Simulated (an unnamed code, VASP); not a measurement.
**HCl: VASP beside the unnamed code**

Wanted: the spread between two codes on one cell, functional and k mesh. The cell is taken from a series of runs on this material, whose earlier steps may have relaxed or scaled it; both programs get it as it stands.

Calculated with the unnamed code; plane waves, with VASP 6.6.1 beside it; single point at PBEsol and single point at PBEsol, spin-orbit coupling.

## 1. Set-up

The structure is orthorhombic, space group Imm2 (No. 44). The conventional cell has a = 4.251 Å, b = 5.748 Å, c = 4.344 Å, α = 90.00°, β = 90.00°, γ = 90.00°. H has 1 Cl at 1.29 Å nearest. Cl has 1 H at 1.29 Å nearest. Farther neighbours and most contacts between anions are not listed.

## 2. VASP: single point, PBEsol

With cell and atoms fixed, the geometry can't cause a difference; cores, projectors, grids and the points listed under the comparison can.

Lines of VASP's logs that name or quote its potential files are left out.

Input file INCAR:

```
SYSTEM = HCl
PREC = Accurate
ENCUT = 520
EDIFF = 1E-06
NELM = 100
ISMEAR = 0
SIGMA = 0.02
LREAL = .FALSE.
ALGO = Normal
GGA = PS
NBANDS = 10
LORBIT = 11
LWAVE = .FALSE.
LCHARG = .FALSE.
KPAR = 2
ISIF = 2
```

Input file POSCAR:

```
HCl
1.0
   -2.1253690000      2.8741810000      2.1719040000
    2.1253690000     -2.8741810000      2.1719040000
    2.1253690000      2.8741810000     -2.1719040000
H Cl
1 1
Direct
    0.6854374480      0.6854374480      0.0000000000
    0.9825625520      0.9825625520      0.0000000000
```

Input file KPOINTS:

```
Automatic mesh
0
Gamma
10 10 10
0 0 0
```

Potentials, in the order of the species: H_GW and Cl_GW (PBE family, release 64).

Run with:

```console
mpirun -np 2 vasp_std
```

Numbers of over 12 decimals in the logs are rounded to 6 here.

Log:

```text
[banner, memory and clock lines left out]
running    2 mpi-ranks, on    1 nodes
 distrk:  each k-point on    1 cores,    2 groups
 distr:  one band on    1 cores,    1 groups

 POSCAR found type information on POSCAR H Cl
 POSCAR found :  2 types and       2 ions
|                                                                             |
|               ----> ADVICE to this user running VASP <----                  |
|                                                                             |
|     You enforced a specific xc type in the INCAR file but a different       |
|     [... a line on the potential file left out ...]
|     I HOPE YOU KNOW WHAT YOU ARE DOING!                                     |
|                                                                             |

 LDA part: xc-table for (Slater+PW92), standard interpolation
 POSCAR, INCAR and KPOINTS ok, starting setup
 FFT: planning ... GRIDC
 FFT: planning ... GRID_SOFT
 FFT: planning ... GRID
 WAVECAR not read
 entering main loop
       N       E                     dE             d eps       ncg     rms          rms(c)
DAV:   1     0.295867898945E+02    0.29587E+02   -0.31499E+03  3420   0.621E+02
DAV:   2    -0.416040114386E+01   -0.33747E+02   -0.32275E+02  4522   0.108E+02
DAV:   3    -0.628066686879E+01   -0.21203E+01   -0.21173E+01  4244   0.306E+01
DAV:   4    -0.630387287351E+01   -0.23206E-01   -0.23199E-01  4928   0.383E+00
DAV:   5    -0.630416880626E+01   -0.29593E-03   -0.29592E-03  4462   0.392E-01    0.276E+00
DAV:   6    -0.616024643812E+01    0.14392E+00   -0.21086E-01  4062   0.225E+00    0.155E+00
DAV:   7    -0.612849325251E+01    0.31753E-01   -0.11171E-01  5012   0.169E+00    0.451E-01
DAV:   8    -0.612995252902E+01   -0.14593E-02   -0.87792E-03  3872   0.676E-01    0.662E-02
DAV:   9    -0.613033784378E+01   -0.38531E-03   -0.83225E-04  4006   0.186E-01    0.411E-02
DAV:  10    -0.613049840176E+01   -0.16056E-03   -0.24715E-04  3930   0.967E-02    0.107E-02
DAV:  11    -0.613049730109E+01    0.11007E-05   -0.94297E-06  4858   0.216E-02    0.455E-03
DAV:  12    -0.613049897673E+01   -0.16756E-05   -0.30813E-06  3946   0.117E-02    0.115E-03
DAV:  13    -0.613049907438E+01   -0.97647E-07   -0.27314E-07  3972   0.386E-03
   1 F= -.61304991E+01 E0= -.61304991E+01  d E =-.101471E-12
```

Hardware: 2 MPI ranks of Intel Xeon Platinum 8259CL at 2.50GHz (Skylake/Cascade Lake), shared host.

Parts of OUTCAR (step 2):

```text
ion  position               nearest neighbor table
   1  0.685  0.685  0.000-   2 1.29
   2  0.983  0.983  0.000-   1 1.29

  LATTYP: Found a body centered orthorhombic cell.
 ALAT       =     4.2507380000
 B/A-ratio  =     1.0218950215
 C/A-ratio  =     1.3523209382

 Subroutine GETGRP returns: Found  4 space group operations
 (whereof  4 operations were pure point group operations)

The static configuration has the point symmetry C_2v.

 Found    171 irreducible k-points:

   k-points           NKPTS =    171   k-points in BZ     NKDIM =    171   number of bands    NBANDS=     10

   dimension x,y,z NGX =    32 NGY =   32 NGZ =   32
   dimension x,y,z NGXF=    64 NGYF=   64 NGZF=   64

   ENCUT  =  520.0 eV  38.22 Ry    6.18 a.u.   7.78  7.78  7.78*2*pi/ulx,y,z

   NELECT =       8.0000    total number of electrons

 k-points in reciprocal lattice and weights: Automatic mesh
   0.00000000  0.00000000  0.00000000       0.001
   0.10000000  0.00000000 -0.00000000       0.004
   0.20000000  0.00000000 -0.00000000       0.004
   0.30000000  0.00000000 -0.00000000       0.004
   0.40000000  0.00000000 -0.00000000       0.004
   0.50000000  0.00000000  0.00000000       0.002
   0.00000000  0.10000000 -0.00000000       0.004
   0.10000000  0.10000000 -0.00000000       0.008
   0.20000000  0.10000000 -0.00000000       0.008
[...]
-0.40000000 -0.40000000  0.40000000       0.002
   0.50000000  0.50000000  0.50000000       0.001

 average (electrostatic) potential at core
       1 -38.1473       2 -87.9395

 E-fermi :  -3.9058

 k-point     1 :       0.0000    0.0000    0.0000
  band No.  band energies     occupation
      1     -17.6785      2.00000
      2      -7.7138      2.00000
      3      -4.0017      2.00000
      4      -3.9920      2.00000
      5       1.0718      0.00000
      6       4.6986      0.00000
      7       7.6979      0.00000
      8       8.5984      0.00000
      9       9.3291      0.00000
    ...

 k-point     2 :       0.1000    0.0000   -0.0000
  band No.  band energies     occupation
      1     -17.6642      2.00000
      2      -7.7865      2.00000
      3      -4.0526      2.00000
      4      -4.0060      2.00000
      5       1.3179      0.00000
      6       4.7334      0.00000
      7       7.5333      0.00000
      8       8.6220      0.00000
      9       9.2125      0.00000
    ...

 k-point     3 :       0.2000    0.0000   -0.0000
  band No.  band energies     occupation
      1     -17.6262      2.00000
      2      -7.9723      2.00000
      3      -4.1710      2.00000
      4      -4.0423      2.00000
      5       1.9937      0.00000
      6       4.7742      0.00000
      7       7.2902      0.00000
      8       8.2922      0.00000
      9       9.4223      0.00000
    ...

  Total       -0.0860235     -0.1782606      0.1508786      0.0000000      0.0000000      0.0000000
  in kB       -2.5970396     -5.3816686      4.5550089      0.0000000      0.0000000      0.0000000
  external PRESSURE =      -1.1412331 kB  Pullay stress =       0.0000000 kB

  energy-cutoff  :      520.00
  volume of cell :       53.07
      direct lattice vectors                 reciprocal lattice vectors
    -2.125369000  2.874181000  2.171904000     0.000000000  0.173962600  0.230212753
     2.125369000 -2.874181000  2.171904000     0.235253267  0.000000000  0.230212753
     2.125369000  2.874181000 -2.171904000     0.235253267  0.173962600  0.000000000

 POSITION                                       TOTAL-FORCE (eV/Angst)
 -----------------------------------------------------------------------------------
      0.00000      0.00000      2.97741        -0.000000     -0.000000     -0.104715
      0.00000      0.00000      4.26806         0.000000      0.000000      0.104715
 -----------------------------------------------------------------------------------
    total drift:                                0.000000      0.000000      0.000103

  FREE ENERGIE OF THE ION-ELECTRON SYSTEM (eV)
  ---------------------------------------------------
  free  energy   TOTEN  =        -6.1304990744 eV

  energy  without entropy=       -6.1304990744  energy(sigma->0) =       -6.13049907

 total charge
# of ion       s       p       d       tot
------------------------------------------
    1        0.533   0.053   0.000   0.586
    2        1.576   3.500   0.040   5.117
--------------------------------------------------
tot          2.110   3.553   0.040   5.703

[... 3 further parts left out ...]
```

The gap is read on the k-mesh alone, so it is an upper bound where the band edges lie off the mesh.

## 3. The unnamed code: single point, PBEsol

The unnamed code runs on its default PAW (the set named soft_2) files.

The same cell, functional, mesh and smearing now go to the unnamed code, which takes its cutoff from its data sets.

Input file input.yaml:

```yaml
crystal:
  lattice:
    - [-2.125369, 2.874181, 2.171904]
    - [2.125369, -2.874181, 2.171904]
    - [2.125369, 2.874181, -2.171904]
  atoms:
    - { symbol: H, position: [0.685437448, 0.685437448, 0.0] }
    - { symbol: Cl, position: [0.982562552, 0.982562552, 0.0] }
hamiltonian:
  xc: pbesol
  pseudopotentials: { kind: paw }
kpoints:
  mp_grid: { grid: [10, 10, 10] }
scf:
  occupations: { method: gaussian, width: 0.02 }
  n_extra_bands: 4
output:
  forces: true
  stress: true
  eigenvalues: true
```

Run with:

```console
dft run input.yaml --threads 2 --pin off --max-ram 4608MiB --backend cpu --events-out ev --progress --plain --runs-dir out
```

Log:

```text
scf.n_extra_bands = 4 over 4 filled bands (N_el = 8.0): the run solves 8 bands
Engine: dft, aarch64-unknown-linux-gnu
Pseudopotentials: kind: paw
Pseudopotential: H, paw, valence charge 1, recommended cutoff 420 eV (normal), H.paw
Pseudopotential: Cl, paw, valence charge 7, recommended cutoff 420 eV (normal), Cl.paw
Functional definition: PBEsol
  exchange = pbesol_x
  correlation = pbesol_c
Crystal: 2 atoms, lattice volume = 53.070 Å³
Basis set: ecut = 420 eV, 1013 PW (Γ), exchange–correlation on 60×60×60 points (8 copies of the dense FFT grid, shifted against one another)
Bands: 8, of which v1, the nominal top of the filled ones, is band 4 counted from 1 (3 counted from 0)
Symmetry: 4 space group operations
Space group: Imm2 (ITA 44), of the structure as read, at distance tolerance 3.8e-5 Å
k-points: 171 of 1000 (time reversal used)
Non-local potential: H, projectors of the file, l = 0: 2, l = 1: 1
Non-local potential: Cl, projectors of the file, l = 0: 2, l = 1: 2, l = 2: 2
PAW form: soft (Blöchl's): semilocal exchange-correlation on the pseudo side does not see the compensation charge
PAW frozen core: Cl, regenerated for the run's functional, and the local potential with it (the file was generated under x = pbe(κ = 0.804, μ = 0.219515), c = pbe(β = 0.066725))
PAW one-centre angular grid: H, 110 points (default); XC on 64 Gauss nodes
PAW one-centre angular grid: Cl, 110 points (default); XC on 64 Gauss nodes
Initial density: superposition of atomic densities (neutral atoms: chi_scale 0, normalization atom), corrected by the library's trained network
Initial wavefunctions: pseudopotential atomic-orbital guess
Functional: x = pbesol(κ = 0.804, μ = 0.123457), c = pbesol(β = 0.046)
SCF iter   1: F=—  HF=-1077.305688 eV  |F-HF|=—  |Δ(HF+E_count)|=         —  Δρ=2.53e-3  dr2=2.24e-3  ethr=1.77e-3  ⟨swp⟩=6.9  Hψ=12394  notcnv=0
preconditioner: auto → none  [insulator: Δε(μ)=5.056 eV  Ē_g=14.287 eV  σ=0.020 eV  W_gap=1.00  n_scr=8 (ndim 8)  ℏωp=14.4 eV  f_vac=0.154  D(μ)=0.00/eV (n_scr^D=0)  ε∞_Penn≈2.0]
SCF iter   2: F=—  HF=-1077.306129 eV  |F-HF|=—  |Δ(HF+E_count)|=   4.41e-4  Δρ=1.01e-3  dr2=2.98e-4  ethr=2.80e-5  ⟨swp⟩=2.4  Hψ=3624  notcnv=0
SCF iter   3: F=—  HF=-1077.306419 eV  |F-HF|=—  |Δ(HF+E_count)|=   2.89e-4  Δρ=3.37e-4  dr2=3.79e-5  ethr=3.73e-6  ⟨swp⟩=2.6  Hψ=2611  notcnv=0
SCF iter   4: F=—  HF=-1077.306444 eV  |F-HF|=—  |Δ(HF+E_count)|=   2.59e-5  Δρ=7.55e-5  dr2=1.50e-6  ethr=4.74e-7  ⟨swp⟩=2.8  Hψ=1859  notcnv=0
iter 5 did not close the SCF: its close was put off for the readings that it lacked (scf_convergence_deferred on its scf_iter line)
SCF iter   5: F=-1077.306448 eV  HF=-1077.306448 eV  |F-HF|=4.78e-8  |Δ(HF+E_count)|=   3.71e-6  Δρ=1.23e-5  dr2=8.19e-8  ethr=1.88e-8  ⟨swp⟩=2.4  Hψ=2009  notcnv=0
SCF iter   6: F=-1077.306448 eV  HF=-1077.306448 eV  |F-HF|=6.10e-10  |Δ(HF+E_count)|=   7.37e-8  Δρ=3.60e-6  dr2=7.00e-9  ethr=1.02e-9  ⟨swp⟩=2.9  Hψ=5034  notcnv=0
SCF 1 converged in 6 iterations: F = -1077.306448 eV  dr2 = 7.00e-9
  greatest PAW one-centre occupation: 0.905 electrons in one spin orbital (limit 2), on the Cl atom at site 1 (counted from 0), in its partial waves of l = 0
SCF converged after 6 iterations
Free energy (F): -1077.306448 eV
Harris-Foulkes:  -1077.306448 eV  (|F-HF|=6.10e-10)
Internal energy: -1077.306448 eV  (E = F + TS)
E sigma→0 (E₀):  -1077.306448 eV
Fermi energy:    -0.715923 eV
--- Per-component energies (eV) ---
  E_band       = -63.110972
  E_kinetic    = 172.497604
  E_local      = -373.235558  (includes V_loc(G=0)·N_el)
  E_nonlocal   = 30.659390
  E_hartree    = 117.869132
  E_xc         = -113.331102
  E_vxc        = -130.814667  (∫ρ·V_xc dr)
  E_paw        = -642.331477  (= ΣΔE_a)
  E_vpaw       = 2.044737  (= ΣTr[D̂ρ^β])
  E_aug_tail   = -0.001031  (compensation charges beyond the density's cutoff)
  E_ewald      = -269.511839
  E_core_change = 0.078432  (= ΣΔE_core)
  E_smearing   = -0.000000  (= −TS)
  E_closure    = -0.000000  (closes the sum)
  Σ components = -1077.306448   (vs F -1077.306448, Δ=0.00e0)
--- Forces (eV/Å), atoms counted from 1 ---
  atom   1  H     -0.00000000     0.00000000    -0.07512254
  atom   2  Cl    -0.00000000     0.00000000     0.07509756
  max |Σ_I F_I| component: 2.50e-5 eV/Å
--- Stress (GPa, compression-positive) ---
       -0.081938       0.000000       0.000000
        0.000000      -0.359911       0.000000
        0.000000       0.000000       0.496808
  P = ⅓ Tr σ = 0.0183 GPa (0.183 kbar)
--- Band table (eV; the first three rows and the last of 171) ---
  k-point 0: bands = ["-16.9371", "-6.9707", "-3.2593", "-3.2497", "1.8178", "5.4466", "8.4469", "9.3450"]
  k-point 1: bands = ["-16.9257", "-6.9801", "-3.3771", "-3.2642", "1.9537", "5.4789", "8.5156", "9.1124"]
  k-point 2: bands = ["-16.8958", "-7.0046", "-3.6724", "-3.2868", "2.2382", "5.6402", "8.5212", "8.7082"]
  k-point 170: bands = ["-16.7583", "-7.2294", "-4.2164", "-3.6445", "2.2670", "6.0369", "8.5942", "11.2088"]
```

Run time: 5.6 s. Hardware: 2 threads of Arm Neoverse N1, shared host; peak memory 0.37 GiB.

Reading the cycles: dr2 is the Hartree energy of the density residual (eV), the measure of convergence; HF is the Harris–Foulkes estimate of the energy, which meets the free energy F at convergence.

The run ends at a pressure of 0.02 GPa, with forces up to 0.075 eV/Å.

## 4. Comparison

Known differences besides the PAW data sets themselves: the cutoff is 420 eV in the unnamed code and 520 eV in VASP; the unnamed code makes its cores anew for this functional, VASP keeps those of its PBE data sets; VASP leaves aspherical gradient terms in its spheres out (LASPH is not set), the unnamed code keeps them. Total energies have different zeros and are not compared.

Both answers:

```csv
quantity,unnamed code,VASP,difference
pressure (GPa),0.02,-0.11,+0.13
gap on the k mesh (eV),5.067,5.064,+0.004
```

Forces (eV/Å; atoms numbered as in POSCAR):

```csv
atom,"unnamed code x, y, z","VASP x, y, z"
H1,"0.000, 0.000, -0.075","0.000, 0.000, -0.105"
Cl2,"0.000, 0.000, 0.075","0.000, 0.000, 0.105"
```

The forces differ by 17 meV/Å r.m.s., which is 28.3 % of the r.m.s. force of 0.06 eV/Å (both taken over all components). The unnamed code's pressure holds a Pulay correction of 0.04 GPa; VASP's holds none.

## 5. Further runs

The difference is large enough to ask for its cause, so further runs change the set-up of one program at a time, as the table lists.

```csv
run,r.m.s. force difference (meV/Å)
as above,17
VASP with the data sets H_h and Cl_h and a cutoff of 1120 eV,25
```

[end of part 1 of 2]

[Lines on the potential files, build, host, timing and source positions are cut from VASP's logs without a mark.]

[Logs are printed without paths, hosts, clocks, repeated set-up lines and the standing remarks that a program may print on its own settings, such as how far it seeks lower states.]

[Hosts, paths, dates, database ids (printed as entryN), source tags and the programs' standing remarks are cut or masked in the printed files.]
